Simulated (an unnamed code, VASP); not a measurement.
## Cross-check of LiF (Fm-3m) between VASP and the unnamed code

Aim: how closely do two programs agree when they are given the same cell, functional and k mesh? The cell is taken from a series of runs on this material, whose earlier steps may have relaxed, scaled, displaced or heated it; both programs get it as it stands.

Program: the unnamed code. Level of theory: plane waves, with VASP 6.6.1 beside it; PBE0. Results are calculated unless marked as measured.

## 1. The structure

The structure is cubic, space group Fm-3m (No. 225). The conventional cell has a = 4.008 Å, b = 4.008 Å, c = 4.008 Å, α = 90.00°, β = 90.00°, γ = 90.00°. Nearest to Li lie 6 F at 2.00 Å. F has 6 Li at 2.00 Å nearest. Farther neighbours and most contacts between anions are not listed.

Coordinates:

```
Li F
1.0
     0.00000    2.00407    2.00407
     2.00407    0.00000    2.00407
     2.00407    2.00407    0.00000
Li F
1 1
Direct
  0.00000 0.00000 0.00000
  0.50000 0.50000 0.50000
```

## 2. VASP: single point, PBE0

With cell and atoms fixed, the geometry can't cause a difference; cores, projectors, grids and the points listed under the comparison can.

Lines of VASP's logs that name or quote its potential files are left out.

The run reads the wave functions of an earlier VASP run, which isn't shown here.

INCAR

```
SYSTEM = LiF
PREC = Accurate
ENCUT = 650
EDIFF = 1E-06
NELM = 100
ISMEAR = 0
SIGMA = 0.01
LREAL = .FALSE.
ALGO = Normal
LHFCALC = .TRUE.
AEXX = 0.25
GGA = PE
LASPH = .TRUE.
NBANDS = 11
PRECFOCK = Fast
LORBIT = 11
LWAVE = .FALSE.
LCHARG = .FALSE.
KPAR = 4
ISIF = 2
```

POSCAR

```
LiF
1.0
    0.0000000000      2.0040701825      2.0040701825
    2.0040701825      0.0000000000      2.0040701825
    2.0040701825      2.0040701825      0.0000000000
Li F
1 1
Direct
    0.0000000000      0.0000000000      0.0000000000
    0.5000000000      0.5000000000      0.5000000000
```

KPOINTS

```
Automatic mesh
0
Gamma
4 4 4
0 0 0
```

PAW data sets: Li_sv and F (PBE family, release 64).

Run with:

```console
mpirun -np 4 vasp_std
```

Numbers of over 12 decimals in the logs are rounded to 6 here.

Log:

```text
[banner, memory and clock lines left out]
running    4 mpi-ranks, on    1 nodes
 distrk:  each k-point on    1 cores,    4 groups
 distr:  one band on    1 cores,    1 groups

 POSCAR found type information on POSCAR LiF
 POSCAR found :  2 types and       2 ions
 LDA part: xc-table for (Slater+PW92), standard interpolation
 found WAVECAR, reading the header
 POSCAR, INCAR and KPOINTS ok, starting setup
 FFT: planning ... GRIDC
 FFT: planning ... GRID_SOFT
 FFT: planning ... GRID
 reading WAVECAR
 the WAVECAR file was read successfully
 initial charge from wavefunction
 entering main loop
       N       E                     dE             d eps       ncg     rms          rms(c)
DAV:   1    -0.119378181754E+02   -0.11938E+02   -0.26996E-01   179   0.476E+00    0.296E-01
DAV:   2    -0.119381714235E+02   -0.35325E-03   -0.53145E-03   197   0.832E-01    0.175E-01
DAV:   3    -0.119377346986E+02    0.43672E-03   -0.14312E-03   214   0.289E-01    0.119E-01
DAV:   4    -0.119376548946E+02    0.79804E-04   -0.74845E-05   203   0.707E-02    0.759E-02
DAV:   5    -0.119376122665E+02    0.42628E-04   -0.21034E-05   206   0.582E-02    0.417E-02
DAV:   6    -0.119376002423E+02    0.12024E-04   -0.66452E-06   203   0.327E-02    0.232E-02
DAV:   7    -0.119375965364E+02    0.37059E-05   -0.14461E-06   217   0.152E-02    0.137E-02
DAV:   8    -0.119375955161E+02    0.10203E-05   -0.63637E-07   199   0.896E-03    0.831E-03
DAV:   9    -0.119375953060E+02    0.21013E-06   -0.23693E-07   118   0.607E-03
   1 F= -.11937595E+02 E0= -.11937595E+02  d E =-.577477E-26
```

From OUTCAR (step 2):

```text
ion  position               nearest neighbor table
   1  0.000  0.000  0.000-   2 2.00   2 2.00   2 2.00   2 2.00   2 2.00   2 2.00
   2  0.500  0.500  0.500-   1 2.00   1 2.00   1 2.00   1 2.00   1 2.00   1 2.00

  LATTYP: Found a face centered cubic cell.
 ALAT       =     4.0081403650

 Subroutine GETGRP returns: Found 48 space group operations
 (whereof 48 operations were pure point group operations)

The static configuration has the point symmetry O_h .

 Found      8 irreducible k-points:

   k-points           NKPTS =      8   k-points in BZ     NKDIM =     64   number of bands    NBANDS=     11

   dimension x,y,z NGX =    24 NGY =   24 NGZ =   24
   dimension x,y,z NGXF=    48 NGYF=   48 NGZF=   48

   ENCUT  =  650.0 eV  47.77 Ry    6.91 a.u.   5.89  5.89  5.89*2*pi/ulx,y,z

   NELECT =      10.0000    total number of electrons

 k-points in reciprocal lattice and weights: Automatic mesh
   0.00000000  0.00000000  0.00000000       0.016
   0.25000000  0.00000000  0.00000000       0.125
   0.50000000  0.00000000  0.00000000       0.062
   0.25000000  0.25000000  0.00000000       0.094
   0.50000000  0.25000000  0.00000000       0.375
  -0.25000000  0.25000000  0.00000000       0.188
   0.50000000  0.50000000  0.00000000       0.047
  -0.25000000  0.50000000  0.25000000       0.094

  exchange ACFDT corr.  =         0.00000000  see jH, gK, PRB 81, 115126

 average (electrostatic) potential at core
       1 -54.8823       2 -69.1326

 E-fermi :  -3.0127

 k-point     1 :       0.0000    0.0000    0.0000
  band No.  band energies     occupation
      1     -46.0089      2.00000
      2     -24.6988      2.00000
      3      -3.0850      2.00000
      4      -3.0850      2.00000
      5      -3.0850      2.00000
      6       9.2250      0.00000
      7      24.5437      0.00000
      8      24.5437      0.00000
      9      24.5437      0.00000
     10      24.6999      0.00000
    ...

 k-point     2 :       0.2500    0.0000    0.0000
  band No.  band energies     occupation
      1     -45.9770      2.00000
      2     -24.4724      2.00000
      3      -4.5512      2.00000
      4      -3.2148      2.00000
      5      -3.2148      2.00000
      6      10.5233      0.00000
      7      18.3038      0.00000
      8      20.9603      0.00000
      9      20.9603      0.00000
     10      27.5274      0.00000
    ...

 k-point     3 :       0.5000    0.0000    0.0000
  band No.  band energies     occupation
      1     -45.9451      2.00000
      2     -24.2286      2.00000
      3      -5.8046      2.00000
      4      -3.3384      2.00000
      5      -3.3384      2.00000
      6      10.8944      0.00000
      7      17.2840      0.00000
      8      19.2411      0.00000
      9      19.2411      0.00000
     10      31.0383      0.00000
    ...

  Total       -0.0986425     -0.0986425     -0.0986425      0.0000000      0.0000000      0.0000000
  in kB       -9.8176076     -9.8176076     -9.8176076      0.0000000      0.0000000      0.0000000
  external PRESSURE =      -9.8176076 kB  Pullay stress =       0.0000000 kB

  energy-cutoff  :      650.00
  volume of cell :       16.10
      direct lattice vectors                 reciprocal lattice vectors
     0.000000000  2.004070183  2.004070183    -0.249492260  0.249492260  0.249492260
     2.004070183  0.000000000  2.004070183     0.249492260 -0.249492260  0.249492260
     2.004070183  2.004070183  0.000000000     0.249492260  0.249492260 -0.249492260

 POSITION                                       TOTAL-FORCE (eV/Angst)
 -----------------------------------------------------------------------------------
      0.00000      0.00000      0.00000        -0.000000     -0.000000      0.000000
      2.00407      2.00407      2.00407         0.000000      0.000000      0.000000
 -----------------------------------------------------------------------------------
    total drift:                                0.000000     -0.000000      0.000000

  FREE ENERGIE OF THE ION-ELECTRON SYSTEM (eV)
  ---------------------------------------------------
  free  energy   TOTEN  =       -11.9375953060 eV

  energy  without entropy=      -11.9375953060  energy(sigma->0) =      -11.93759531

 total charge
# of ion       s       p       d       tot
------------------------------------------
    1        2.015   0.051   0.000   2.066
    2        1.734   4.447   0.000   6.181
--------------------------------------------------
tot          3.749   4.498   0.000   8.247

[... 3 further parts left out ...]
```

The k-mesh is coarse for unscreened exact exchange, which converges slowly with it.

## 3. The unnamed code: single point, PBE0

The unnamed code runs on its default PAW (the set named soft_2) files.

The same cell, functional and mesh now go to the unnamed code.

input.yaml

```yaml
crystal:
  lattice:
    - [0.0, 2.0040701825, 2.0040701825]
    - [2.0040701825, 0.0, 2.0040701825]
    - [2.0040701825, 2.0040701825, 0.0]
  atoms:
    - { symbol: Li, position: [0.0, 0.0, 0.0] }
    - { symbol: F, position: [0.5, 0.5, 0.5] }
basis:
  ecutwfc: 420.0
  ecutrho_ratio: 4
  xc_grid: 2
  fft_grid_basis: typed
  precision: f64
kpoints:
  mp_grid: { grid: [4, 4, 4] }
  band_path: { path: [VBM, CBM], npoints: 1 }
hamiltonian:
  xc: pbe0
  pseudopotentials: { kind: paw }
scf:
  max_iter: 100
  occupations: { method: fixed }
output:
  forces: true
checkpoint:
  write: "../host.hyb.run"
  compress: false
  write_wavefunctions: true
  write_every: 100000
```

Run with:

```console
dft run input.yaml --threads 32 --pin off --max-ram 131891MiB --backend cuda --events-out ev --progress --plain --runs-dir out
```

Log:

```text
Engine: dft, aarch64-unknown-linux-gnu
Pseudopotentials: kind: paw
Pseudopotential: Li, paw, valence charge 3, recommended cutoff 420 eV (normal), Li.paw
Pseudopotential: F, paw, valence charge 7, recommended cutoff 420 eV (normal), F.paw
Functional definition: PBE0
  parameter a = 0.25
  parameter kappa = 0.804
  parameter beta = 0.066725
  exchange = (1 - a)*pbe_x(kappa = kappa, mu = beta*pi^2/3) + a*exact_x
  correlation = pbe_c(beta = beta)
davidson cushion auto → on  (no smearing: the cushion is to keep the highest requested band from converging to the state above it; pin scf.eigensolver.cushion to override)
device memory: the entry about to start is reckoned to put 1.5 GiB on a device that reports 183.5 GiB free
GPU FFT provider: cuFFT
GPU libraries: cuBLAS 13.8.1, cuFFT 12.4.0, cuSOLVER 12.3.2
Crystal: 2 atoms, lattice volume = 16.098 Å³
Basis set: ecut = 420 eV, 331 PW (Γ), exchange–correlation on 40×40×40 points (8 copies of the dense FFT grid, shifted against one another)
Bands: 9, of which v1, the nominal top of the filled ones, is band 5 counted from 1 (4 counted from 0)
Symmetry: 48 space group operations
Space group: Fm-3m (ITA 225), of the structure as read, at distance tolerance 2.5e-5 Å
k-points: 8 of 64
Non-local potential: Li, projectors of the file, l = 0: 3, l = 1: 2, l = 2: 1
Non-local potential: F, projectors of the file, l = 0: 2, l = 1: 2, l = 2: 1
PAW form: soft (Blöchl's): semilocal exchange-correlation on the pseudo side does not see the compensation charge
PAW frozen core: F, regenerated for the run's functional, and the local potential with it (the file was generated under x = pbe(κ = 0.804, μ = 0.219515), c = pbe(β = 0.066725))
PAW one-centre angular grid: Li, 110 points (default); XC on 64 Gauss nodes
PAW one-centre angular grid: F, 110 points (default); XC on 64 Gauss nodes
Initial density: superposition of atomic densities (neutral atoms: chi_scale 0, normalization atom), corrected by the library's trained network
Initial wavefunctions: pseudopotential atomic-orbital guess
GPU buffer pool allocated for 8000 grid points (all kernels)
GPU transforms: local potential and band sums: pruned to the plane-wave sphere, on 18×20×20
Functional: x = pbe(κ = 0.804, μ = 0.219515), c = pbe(β = 0.066725), warm-up for x = 0.75 pbe(κ = 0.804, μ = 0.219515) + 0.25 exact, c = pbe(β = 0.066725)
SCF iter   1: F=—  HF=-1016.161306 eV  |Δ(HF+E_count)|=         —  Δρ=6.91e-4  dr2=3.02e-5  Hψ=535
preconditioner: auto → none  [insulator: Δε(μ)=9.206 eV  Ē_g=22.868 eV  n_scr=0 (ndim 8)  ℏωp=26.2 eV  f_vac=0.000]
SCF iter   2: F=-1016.161463 eV  HF=-1016.161423 eV  |Δ(HF+E_count)|=   1.17e-4  Δρ=3.59e-4  dr2=5.67e-6  Hψ=256
SCF 1 stopped early in 2 iterations: F = -1016.161463 eV  dr2 = 5.67e-6
  greatest PAW one-centre occupation: 1.000 electrons in one spin orbital (limit 2), on the Li atom at site 0 (counted from 0), in its partial waves of l = 0
device memory: the entry about to start is reckoned to put 1.7 GiB on a device that reports 183.5 GiB free
GPU FFT provider: cuFFT
GPU libraries: cuBLAS 13.8.1, cuFFT 12.4.0, cuSOLVER 12.3.2
Initial density: handed on by an earlier stage of this run
Initial wavefunctions: those handed on with the density
GPU buffer pool allocated for 8000 grid points (all kernels)
GPU transforms: local potential and band sums: pruned to the plane-wave sphere, on 18×20×20
Functional: x = 0.75 pbe(κ = 0.804, μ = 0.219515) + 0.25 exact, c = pbe(β = 0.066725)
Exchange kernel: α = 0.2500, full range, Wigner–Seitz truncation, v(0) = 3536.2636 eV·Å³, q-mesh 4×4×4, nearest image of the exchange supercell L = 11.34 Å, pair-density grid 12×12×12, without the augmentation charges, whose exchange is taken in its separable form by FFT convolution over the k-point mesh (sized by the pseudopotential files, 16×16×16 at the most), smooth part of the exact exchange by density-matrix co
Frozen-core exchange: fock
SCF iter   1: F=—  HF=-1016.259991 eV  |Δ(HF+E_count)|=         —  Δρ=7.57e-3  dr2=8.74e-3  Hψ=343
preconditioner: auto → none  [insulator: Δε(μ)=12.353 eV  Ē_g=26.723 eV  n_scr=0 (ndim 8)  ℏωp=26.2 eV  f_vac=0.000]
SCF iter   2: F=—  HF=-1016.257630 eV  |Δ(HF+E_count)|=   2.36e-3  Δρ=4.62e-3  dr2=1.16e-3  Hψ=294
SCF iter   3: F=—  HF=-1016.260070 eV  |Δ(HF+E_count)|=   2.44e-3  Δρ=1.99e-3  dr2=4.78e-4  Hψ=225
SCF iter   4: F=—  HF=-1016.259937 eV  |Δ(HF+E_count)|=   1.34e-4  Δρ=5.25e-4  dr2=3.95e-5  Hψ=222
SCF iter   5: F=—  HF=-1016.259981 eV  |Δ(HF+E_count)|=   4.38e-5  Δρ=3.37e-4  dr2=1.46e-5  Hψ=199
iter 6 solved again at ethr=2.35e-10 eV; its pass at ethr=1.22e-7 eV (dr2=2.35e-8 eV) is discarded
SCF iter   6: F=-1016.259977 eV  HF=-1016.259977 eV  |Δ(HF+E_count)|=   3.87e-6  Δρ=2.52e-5  dr2=5.47e-8  Hψ=445
SCF 2 converged in 6 iterations: F = -1016.259977 eV  dr2 = 5.47e-8
  greatest PAW one-centre occupation: 0.999 electrons in one spin orbital (limit 2), on the Li atom at site 0 (counted from 0), in its partial waves of l = 0
hybrid outer 1: dexx = +3.036e-3 eV, tail = 5.21e-6 eV
GPU FFT provider: cuFFT
GPU libraries: cuBLAS 13.8.1, cuFFT 12.4.0, cuSOLVER 12.3.2
GPU buffer pool allocated for 8000 grid points (all kernels)
GPU transforms: local potential and band sums: pruned to the plane-wave sphere, on 18×20×20
Exchange kernel: α = 0.2500, full range, Wigner–Seitz truncation, v(0) = 3536.2636 eV·Å³, q-mesh 4×4×4, nearest image of the exchange supercell L = 11.34 Å, pair-density grid 12×12×12, without the augmentation charges, whose exchange is taken in its separable form by FFT convolution over the k-point mesh (sized by the pseudopotential files, 16×16×16 at the most), smooth part of the exact exchange by density-matrix co
Frozen-core exchange: fock
SCF iter   1: F=—  HF=-1016.260103 eV  |Δ(HF+E_count)|=         —  Δρ=4.90e-5  dr2=3.27e-7  Hψ=187
preconditioner: auto → none  [insulator: Δε(μ)=12.303 eV  Ē_g=26.642 eV  n_scr=0 (ndim 8)  ℏωp=26.2 eV  f_vac=0.000]
SCF iter   2: F=-1016.260103 eV  HF=-1016.260103 eV  |Δ(HF+E_count)|=   8.45e-9  Δρ=5.75e-6  dr2=1.06e-8  Hψ=214
SCF 3 converged in 2 iterations: F = -1016.260103 eV  dr2 = 1.06e-8
  Residual-converged pass: ⟨swp⟩=2.6  Hψ=151  notcnv=0  max |occ|·‖R‖ = 5.8e-6 eV (tolerance 6.7e-6 eV)  dr2=1.06e-8  dr2_onsite=6.42e-9  max |Δocc| = 0.0e0
hybrid outer 2: dexx = +8.715e-8 eV, tail = 3.56e-8 eV, Δε = 1.14e-3 eV (about 1.11e-4 eV left of the loop's levels)
device memory: the entry about to start is reckoned to put 0.3 GiB on a device that reports 183.5 GiB free
NSCF: frozen V_eff on 16 k-points, pencils in batches of 32, up to order 44
device memory: the entry about to start is reckoned to put 0.3 GiB on a device that reports 183.5 GiB free
NSCF: frozen V_eff on 16 k-points, pencils in batches of 32, up to order 44
device memory: the entry about to start is reckoned to put 0.2 GiB on a device that reports 183.5 GiB free
NSCF: frozen V_eff on 15 k-points
device memory: the entry about to start is reckoned to put 0.2 GiB on a device that reports 183.5 GiB free
NSCF: frozen V_eff on 2 k-points
device memory: the entry about to start is reckoned to put 0.2 GiB on a device that reports 183.5 GiB free
NSCF: frozen V_eff on 8 k-points
device memory: the entry about to start is reckoned to put 0.2 GiB on a device that reports 183.5 GiB free
NSCF: frozen V_eff on 8 k-points
device memory: the entry about to start is reckoned to put 0.2 GiB on a device that reports 183.5 GiB free
NSCF: frozen V_eff on 6 k-points
device memory: the entry about to start is reckoned to put 0.2 GiB on a device that reports 183.5 GiB free
NSCF: frozen V_eff on 4 k-points
device memory: the entry about to start is reckoned to put 0.2 GiB on a device that reports 183.5 GiB free
NSCF: frozen V_eff on 6 k-points
device memory: the entry about to start is reckoned to put 0.2 GiB on a device that reports 183.5 GiB free
NSCF: frozen V_eff on 6 k-points
device memory: the entry about to start is reckoned to put 0.2 GiB on a device that reports 183.5 GiB free
NSCF: frozen V_eff on 2 k-points
hybrid SCF converged: 2 outer / 8 inner (+2 warm-up), last move |dexx| = 8.71e-8 eV, tail = 3.56e-8 eV
Stability not checked: this state was not tested for a lower state beside it, because the functional holds exact exchange (a hybrid, or Hartree-Fock), whose exchange loop this test does not read (fock_operator; see scf.lower_state_search)
Free energy (F): -1016.260104 eV
Frozen-core exchange: fock
Harris-Foulkes:  -1016.260104 eV  (|F-HF|=1.68e-10)
Internal energy: -1016.260104 eV  (E = F + TS)
E sigma→0 (E₀):  -1016.260104 eV
Fermi energy:    -1.023090 eV
--- Per-component energies (eV) ---
  E_band       = -145.700411
  E_kinetic    = 232.604612
  E_local      = -638.131136  (includes V_loc(G=0)·N_el)
  E_nonlocal   = 39.110493
  E_hartree    = 224.244064
  E_xc         = -70.951802
  E_vxc        = -91.015366  (∫ρ·V_xc dr)
  E_exx        = -42.594592  (= α·E_x^exact, valence–valence)
  E_paw        = -200.625093  (= ΣΔE_a)
  E_vpaw       = -51.569674  (= ΣTr[D̂ρ^β])
  E_aug_tail   = 0.002138  (compensation charges beyond the density's cutoff)
  E_ewald      = -559.890166
  E_core_change = -0.028621  (= ΣΔE_core)
  E_smearing   = -0.000000  (= −TS)
  E_closure    = 0.000001  (closes the sum)
  Σ components = -1016.260104   (vs F -1016.260104, Δ=0.00e0)
--- Forces (eV/Å), atoms counted from 1 ---
  atom   1  Li    -0.00000000     0.00000000     0.00000000
  atom   2  F      0.00000000     0.00000000     0.00000000
  max |Σ_I F_I| component: 2.11e-29 eV/Å
--- Band table (eV; the first three rows and the last of 8) ---
  k-point 0: bands = ["-43.9379", "-22.6379", "-1.0231", "-1.0231", "-1.0231", "11.2793", "26.6881"]
  k-point 1: bands = ["-43.9062", "-22.4154", "-2.4875", "-1.1519", "-1.1519", "12.5832", "20.3596"]
  k-point 2: bands = ["-43.8744", "-22.1757", "-3.7397", "-1.2745", "-1.2745", "12.9615", "19.3273"]
  k-point 7: bands = ["-43.8562", "-21.9211", "-3.2407", "-3.2407", "-1.8906", "17.4607", "17.4607"]
  guard bands above this table: 2 of the run's 9 bands. The solve was not asked for them (output.publish_guard_bands: true or output.eigenvalues: true publishes all)
```

Elapsed: 3.9 s, on 1 × NVIDIA GB200 with 32 threads of Arm Neoverse V2, shared host; peak memory 1.2 GiB.

## 4. Differences

Known differences besides the potentials themselves: exact exchange at q = 0 is treated differently, which shows on coarse meshes; VASP keeps PBE cores, the unnamed code makes them for the functional; fixed occupations in the unnamed code, narrow Gaussian smearing in VASP; the cutoff is 420 eV in the unnamed code and 650 eV in VASP; VASP takes a coarser grid for exact exchange (PRECFOCK = Fast). Total energies have different zeros and are not compared.

Both answers:

```
              quantity  unnamed   VASP  difference
gap on the k mesh (eV)  12.302  12.310      -0.008
```

A gap on the mesh is an upper bound, since the band edges may lie between its points.

## 5. Summary of results

```
difference in gap on the k mesh (single point, PBE0) : -0.0076 eV
```

The difference in gap on the k mesh is -0.0076 eV (single point, PBE0), within the 0.08 eV picked in this series as the mark of a large difference. Such differences can come from data sets, numerical settings and the points named under the comparisons, not from the functional's error against experiment.

[Lines on the potential files, build, host, timing and source positions are cut from VASP's logs without a mark.]

[Logs are printed without paths, hosts, clocks, repeated set-up lines and the standing remarks that a program may print on its own settings, such as how far it seeks lower states.]

[Hosts, paths, dates, database ids (printed as entryN), source tags and the programs' standing remarks are cut or masked in the printed files.]

[VASP runs that did not converge can be left out without a line of their own.]
